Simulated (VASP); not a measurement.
# Rb3NaW2O8 (P-3m1) in VASP: electric field gradients with r2SCAN

Aim: the electric field gradients of Rb3NaW2O8 with r2SCAN.

Everything below comes from runs of VASP 6.6.1. Logs are shortened: lines on timing, memory, paths and dates and some standing lists are left out, and cuts for length are marked.

## 1. The cell of the first run

It takes space group P-3m1 (No. 164, trigonal). Conventional cell: a = 6.358 Å, b = 6.358 Å, c = 8.023 Å, α = 90.00°, β = 90.00°, γ = 120.00°. Rb (site symmetry -3m) has 12 O at 3.14 to 3.67 Å and 2 Na at 4.01 Å and 6 W at 4.09 Å within 4.1 Å. Rb (site symmetry 3m) has 10 O at 2.65 to 3.38 Å and 1 W at 3.57 Å within 3.6 Å. Na (site symmetry -3m) has 6 O at 2.51 Å within 3.3 Å. Within 2.4 Å of W (site symmetry 3m) lie 4 O at 1.81 to 1.82 Å. O (site symmetry m) has 1 W at 1.82 Å within 2.4 Å. O (site symmetry 3m) has 1 W at 1.81 Å within 2.4 Å.

## 2. Electric field gradients, r2SCAN

POSCAR reads:

```
Rb3NaW2O8
1.0
    6.3581088505      0.0000000000      0.0000000000
   -3.1790544253      5.5062837846      0.0000000000
    0.0000000000      0.0000000000      8.0229270081
Rb Na W O
3 1 2 8
Direct
    0.0000000000      0.0000000000      0.5000000000
    0.6666666667      0.3333333333      0.1686130000
    0.3333333333      0.6666666667      0.8313870000
    0.0000000000      0.0000000000      0.0000000000
    0.6666666667      0.3333333333      0.7236540000
    0.3333333333      0.6666666667      0.2763460000
    0.8215070000      0.6430140000      0.8046210000
    0.8215070000      0.1784930000      0.8046210000
    0.3569860000      0.1784930000      0.8046210000
    0.1784930000      0.3569860000      0.1953790000
    0.1784930000      0.8215070000      0.1953790000
    0.6430140000      0.8215070000      0.1953790000
    0.6666666667      0.3333333333      0.4986410000
    0.3333333333      0.6666666667      0.5013590000
```

INCAR.step1 reads:

```
SYSTEM = Rb3NaW2O8
ALGO     = Normal         ! electronic algorithm
EDIFF    = 1E-4           ! SCF threshold, eV
ENCUT    = 520            ! plane-wave cutoff, eV
GGA      = PE             ! functional
ISMEAR   = -1             ! smearing method
LASPH    = .TRUE.         ! aspherical terms in the spheres
LCHARG   = .FALSE.        ! write CHGCAR
LREAL    = .FALSE.        ! projectors in reciprocal space
LWAVE    = .TRUE.         ! write WAVECAR
NBANDS   = 68             ! bands
NELM     = 100            ! most SCF steps
PREC     = Accurate       ! precision mode
SIGMA    = 0.02           ! smearing width, eV
```

INCAR.step2 reads:

```
SYSTEM = Rb3NaW2O8
ALGO     = Normal         ! electronic algorithm
EDIFF    = 1E-8           ! SCF threshold, eV
ENCUT    = 520            ! plane-wave cutoff, eV
ISIF     = 2              ! what is computed and relaxed
ISMEAR   = -1             ! smearing method
ISTART   = 1            
LASPH    = .TRUE.         ! aspherical terms in the spheres
LCHARG   = .FALSE.        ! write CHGCAR
LEFG     = .TRUE.       
LMIXTAU  = .TRUE.       
LREAL    = .FALSE.        ! projectors in reciprocal space
LWAVE    = .FALSE.        ! write WAVECAR
METAGGA  = R2SCAN         ! meta-GGA
NBANDS   = 68             ! bands
NELM     = 100            ! most SCF steps
PREC     = Accurate       ! precision mode
SIGMA    = 0.02           ! smearing width, eV
```

KPOINTS reads:

```
k-points
0
G
  4 4 3
  0 0 0
```

Potentials or basis: VASP PAW PBE potentials, release 64 (Rb_sv, Na_pv, W_sv, O).

On the command line:

```console
$ cat potpaw_PBE.64/Rb_sv/POTCAR potpaw_PBE.64/Na_pv/POTCAR potpaw_PBE.64/W_sv/POTCAR potpaw_PBE.64/O/POTCAR > POTCAR
$ cp INCAR.step1 INCAR
$ mpirun -np 1 vasp_std > vasp.out
$ cp INCAR.step2 INCAR
$ mpirun -np 1 vasp_std > vasp.out
```

OUTCAR:

```text
SYSTEM = Rb3NaW2O8
   EDIFF = 1E-8
   ENCUT = 520
   ISIF = 2
   ISMEAR = -1
   ISTART = 1
   LASPH = .TRUE.
   LREAL = .FALSE.
   METAGGA = R2SCAN
   NELM = 100
   PREC = Accurate

 ion  position               nearest neighbor table
   1  0.000  0.000  0.500-   9 3.14  12 3.14  11 3.14   8 3.14   7 3.14  10 3.14  13 3.67  14 3.67
                            13 3.67  14 3.67  13 3.67  14 3.67   4 4.01   4 4.01   6 4.09   5 4.09
   2  0.667  0.333  0.169-  13 2.65  10 3.19  12 3.19  11 3.19  11 3.19  10 3.19  12 3.19   8 3.38
                             9 3.38   7 3.38   5 3.57   6 3.77   6 3.77   6 3.77   4 3.91   4 3.91
   3  0.333  0.667  0.831-  14 2.65   7 3.19   9 3.19   8 3.19   8 3.19   7 3.19   9 3.19  11 3.38
                            12 3.38  10 3.38   6 3.57   5 3.77   5 3.77   5 3.77   4 3.91   4 3.91
   4  0.000  0.000  0.000-   2 3.91   3 3.91   2 3.91   3 3.91   2 3.91   3 3.91   1 4.01   1 4.01

   5  0.667  0.333  0.724-  13 1.81   8 1.82   9 1.82   7 1.82   2 3.57   3 3.77   3 3.77   3 3.77
                             1 4.09   1 4.09   1 4.09   2 4.45
   6  0.333  0.667  0.276-  14 1.81  11 1.82  12 1.82  10 1.82   3 3.57   2 3.77   2 3.77   2 3.77
                             1 4.09   1 4.09   1 4.09   3 4.45
   7  0.822  0.643  0.805-   5 1.82   1 3.14   3 3.19   3 3.19   2 3.38
   8  0.822  0.178  0.805-   5 1.82   1 3.14   3 3.19   3 3.19   2 3.38
   9  0.357  0.178  0.805-   5 1.82   1 3.14   3 3.19   3 3.19   2 3.38
  10  0.178  0.357  0.195-   6 1.82   1 3.14   2 3.19   2 3.19   3 3.38
  11  0.178  0.822  0.195-   6 1.82   1 3.14   2 3.19   2 3.19   3 3.38
  12  0.643  0.822  0.195-   6 1.82   1 3.14   2 3.19   2 3.19   3 3.38
  13  0.667  0.333  0.499-   5 1.81   2 2.65   1 3.67   1 3.67   1 3.67
  14  0.333  0.667  0.501-   6 1.81   3 2.65   1 3.67   1 3.67   1 3.67

  LATTYP: Found a hexagonal cell.
 ALAT       =     6.3581088505
 C/A-ratio  =     1.2618417200

  Lattice vectors:

 A1 = (   6.3581088505,   0.0000000000,   0.0000000000)
 A2 = (  -3.1790544253,   5.5062837846,   0.0000000000)
 A3 = (   0.0000000000,   0.0000000000,   8.0229270081)

Analysis of symmetry for initial positions (statically):
=====================================================================
 Subroutine PRICEL returns:
 Original cell was already a primitive cell.

 Routine SETGRP: Setting up the symmetry group for a
 hexagonal supercell.

 Subroutine GETGRP returns: Found 12 space group operations
 (whereof 12 operations were pure point group operations)
 out of a pool of 24 trial point group operations.

The static configuration has the point symmetry D_3d.

Analysis of symmetry for dynamics (positions and initial velocities):
=====================================================================
 Subroutine PRICEL returns:
 Original cell was already a primitive cell.

 Routine SETGRP: Setting up the symmetry group for a
 hexagonal supercell.

 Subroutine GETGRP returns: Found 12 space group operations
 (whereof 12 operations were pure point group operations)
 out of a pool of 24 trial point group operations.

The dynamic configuration has the point symmetry D_3d.

 Subroutine INISYM returns: Found 12 space group operations
 (whereof 12 operations are pure point group operations),
 and found     1 'primitive' translations

----------------------------------------------------------------------------------------

                                     Primitive cell

  volume of cell :     280.8791

  direct lattice vectors                    reciprocal lattice vectors
     6.358108850  0.000000000  0.000000000     0.157279472  0.090805345  0.000000000
    -3.179054425  5.506283785  0.000000000     0.000000000  0.181610690  0.000000000
     0.000000000  0.000000000  8.022927008     0.000000000  0.000000000  0.124642789

  length of vectors
     6.358108850  6.358108851  8.022927008     0.181610690  0.181610690  0.124642789

  position of ions in fractional coordinates (direct lattice)
[... 120 lines left out ...]
  volume of cell :      280.88
 maximum number of plane-waves:      7588
 NGX is ok and might be reduce to    48
   NGX = 23   NGY = 23   NGZ = 29

 number of electron     110.0000011 magnetization

 Free energy of the ion-electron system (eV)
  ---------------------------------------------------
  ext. energy  EPLUGINS =         0.00000000
  ---------------------------------------------------
  free energy    TOTEN  =      -228.21244675 eV

  energy without entropy =     -228.21244675  energy(sigma->0) =     -228.21244675

 E-fermi :  -0.8776     XC(G=0):  -8.9978

 val. band max:       -1.3368207721   @ k =   0.5000   0.0000   0.0000
 cond. band min:       3.9396809617   @ k =   0.0000   0.0000   0.0000
 fundamental gap:      5.2765017339
 Fermi energy:        -0.8775981930

 k-point     1 :       0.0000    0.0000    0.0000
  band No.  band energies     occupation
      1     -76.2564      2.00000
      2     -76.2564      2.00000
      3     -39.9483      2.00000
      4     -39.9480      2.00000
      5     -39.9436      2.00000
      6     -39.9436      2.00000
[... 619 lines left out ...]
     66       6.0183      0.00000
     67       6.5394      0.00000
 [bands above 67 left out]

------------------------ aborting loop because EDIFF is reached ----------------------------------------

  FORCE on cell =-STRESS in cart. coord.  units (eV):
  Direction    XX          YY          ZZ          XY          YZ          ZX
  --------------------------------------------------------------------------------------
  -------------------------------------------------------------------------------------
  Total       -8.8890857     -8.8890857     -7.7263874      0.0000000      0.0000000      0.0000000
  in kB      -50.7047078    -50.7047078    -44.0724986      0.0000000      0.0000000      0.0000000
  external PRESSURE =     -48.4939714 kB  Pullay stress =       0.0000000 kB

 VOLUME and BASIS-vectors are now :
 -----------------------------------------------------------------------------
  energy-cutoff  :      520.00
  volume of cell :      280.88
      direct lattice vectors                 reciprocal lattice vectors
     6.358108850  0.000000000  0.000000000     0.157279472  0.090805345  0.000000000
    -3.179054425  5.506283785  0.000000000     0.000000000  0.181610690  0.000000000
     0.000000000  0.000000000  8.022927008     0.000000000  0.000000000  0.124642789

 POSITION                                       TOTAL-FORCE (eV/Angst)
 -----------------------------------------------------------------------------------
      0.00000      0.00000      4.01146         0.000000      0.000000     -0.000000
      3.17905      1.83543      1.35277         0.000000      0.000000     -0.213427
     -0.00000      3.67086      6.67016         0.000000      0.000000      0.213427
      0.00000      0.00000      0.00000         0.000000      0.000000     -0.000000
      3.17905      1.83543      5.80582         0.000000      0.000000      0.188008
     -0.00000      3.67086      2.21710         0.000000      0.000000     -0.188008
      3.17905      3.54062      6.45542         0.000000     -1.105010     -0.415451
      4.65579      0.98283      6.45542        -0.956967      0.552505     -0.415451
      1.70232      0.98283      6.45542         0.956967      0.552505     -0.415451
     -0.00000      1.96567      1.56751        -0.000000      1.105010      0.415451
     -1.47674      4.52345      1.56751         0.956967     -0.552505      0.415451
      1.47674      4.52345      1.56751        -0.956967     -0.552505      0.415451
      3.17905      1.83543      4.00056         0.000000      0.000000      1.295318
     -0.00000      3.67086      4.02237         0.000000      0.000000     -1.295318
 -----------------------------------------------------------------------------------
    total drift:                               -0.000000      0.000000     -0.000000

  FREE ENERGIE OF THE ION-ELECTRON SYSTEM (eV)
  ---------------------------------------------------
  free  energy   TOTEN  =      -228.2124467491 eV

  energy  without entropy=     -228.2124467490  energy(sigma->0) =     -228.21244675

 Electric field gradients (V/A^2)
---------------------------------------------------------------------
 ion       V_xx      V_yy      V_zz      V_xy      V_xz      V_yz
---------------------------------------------------------------------
   1      21.079    21.079   -42.158    -0.000     0.000    -0.000
   2       9.310     9.310   -18.620    -0.000     0.000    -0.000
   3       9.310     9.310   -18.620    -0.000     0.000    -0.000
   4       2.073     2.075    -4.149     0.002     0.000    -0.000
   5      33.380    33.381   -66.761     0.001    -0.000     0.000
   6      33.380    33.381   -66.761     0.001    -0.000     0.000
   7      -3.346     8.623    -5.277    -0.002    -0.000    10.918
   8       5.633    -0.357    -5.276    -5.187     9.455    -5.459
   9       5.633    -0.356    -5.277     5.182    -9.455    -5.459
  10      -3.346     8.623    -5.277    -0.002    -0.000    10.918
  11       5.633    -0.357    -5.276    -5.187     9.455    -5.459
  12       5.633    -0.356    -5.277     5.182    -9.455    -5.459
  13      -2.968    -2.970     5.939    -0.002    -0.000     0.000
  14      -2.968    -2.970     5.939    -0.002    -0.000     0.000
---------------------------------------------------------------------

 Electric field gradients after diagonalization (V/A^2)
 (convention: |V_zz| > |V_xx| > |V_yy|)
----------------------------------------------------------------------
 ion       V_xx      V_yy      V_zz     asymmetry (V_yy - V_xx)/ V_zz
----------------------------------------------------------------------
   1      21.079    21.079   -42.158       0.000
   2       9.310     9.310   -18.620       0.000
   3       9.310     9.310   -18.620       0.000
   4       2.076     2.073    -4.149       0.001
   5      33.381    33.380   -66.761       0.000
   6      33.381    33.380   -66.761       0.000
   7     -11.269    -3.346    14.615       0.542
   8     -11.267    -3.352    14.619       0.541
   9     -11.269    -3.346    14.615       0.542
  10     -11.269    -3.346    14.615       0.542
  11     -11.267    -3.352    14.619       0.541
  12     -11.269    -3.346    14.615       0.542
  13      -2.971    -2.967     5.939       0.001
  14      -2.971    -2.967     5.939       0.001
----------------------------------------------------------------------

           NMR quadrupolar parameters

 Cq : quadrupolar parameter    Cq=e*Q*V_zz/h
 eta: asymmetry parameters     (V_yy - V_xx)/ V_zz
 Q  : nuclear electric quadrupole moment in mb (millibarn)
----------------------------------------------------------------------
 ion       Cq(MHz)       eta       Q (mb)
----------------------------------------------------------------------
   1      -0.102       0.000       1.000
   2      -0.045       0.000       1.000
   3      -0.045       0.000       1.000
   4      -0.010       0.001       1.000
   5      -0.161       0.000       1.000
   6      -0.161       0.000       1.000
   7       0.035       0.542       1.000
   8       0.035       0.541       1.000
   9       0.035       0.542       1.000
  10       0.035       0.542       1.000
  11       0.035       0.541       1.000
  12       0.035       0.542       1.000
  13       0.014       0.001       1.000
  14       0.014       0.001       1.000
----------------------------------------------------------------------
```

Run time: 14 min. Hardware: 1 thread of Intel Xeon Platinum 8259CL at 2.50GHz (Skylake/Cascade Lake), shared host; peak memory 0.49 GiB.

What came out:

| Property | Result |
| --- | --- |
| Free energy | -228.2124 eV |
| Pressure | -4.8 GPa |
| Largest force | 1.295 eV/Å |
| Band gap on the k mesh | 5.28 eV (least direct gap 5.29 eV) |
| Largest electric field gradient by atom | Rb -42.2, -18.6 (each value once); Na -4.1; W -66.8; O +14.6, +5.9 (each value once) V/Å² |

Forces on the atoms (eV/Å):
```
Rb   0.000  0.000  0.000
Rb   0.000  0.000 -0.213
Rb   0.000  0.000  0.213
Na   0.000  0.000  0.000
W    0.000  0.000  0.188
W    0.000  0.000 -0.188
O    0.000 -1.105 -0.415
O   -0.957  0.553 -0.415
O    0.957  0.553 -0.415
O    0.000  1.105  0.415
O    0.957 -0.553  0.415
O   -0.957 -0.553  0.415
O    0.000  0.000  1.295
O    0.000  0.000 -1.295
```

Electric field gradients, principal values (V/Å²):
```tsv
atom	least	middle	greatest (by size)
1 Rb	21.079	21.079	-42.158
2 Rb	9.310	9.310	-18.620
3 Rb	9.310	9.310	-18.620
4 Na	2.073	2.076	-4.149
5 W	33.380	33.381	-66.761
6 W	33.380	33.381	-66.761
7 O	-3.346	-11.269	14.615
8 O	-3.352	-11.267	14.619
9 O	-3.346	-11.269	14.615
10 O	-3.346	-11.269	14.615
11 O	-3.352	-11.267	14.619
12 O	-3.346	-11.269	14.615
13 O	-2.967	-2.971	5.939
14 O	-2.967	-2.971	5.939
```

Caveat: the cell stands under tension; without QUAD_EFG the Cq values of the log hold for a quadrupole moment of 1 mb, not for the nuclei; the PAW data sets were made with another functional, which shifts forces and pressure a little; spin-orbit coupling is left out, which moves the levels of the heavy elements; an odd mesh through Γ misses points on the zone boundary, where band edges can lie.
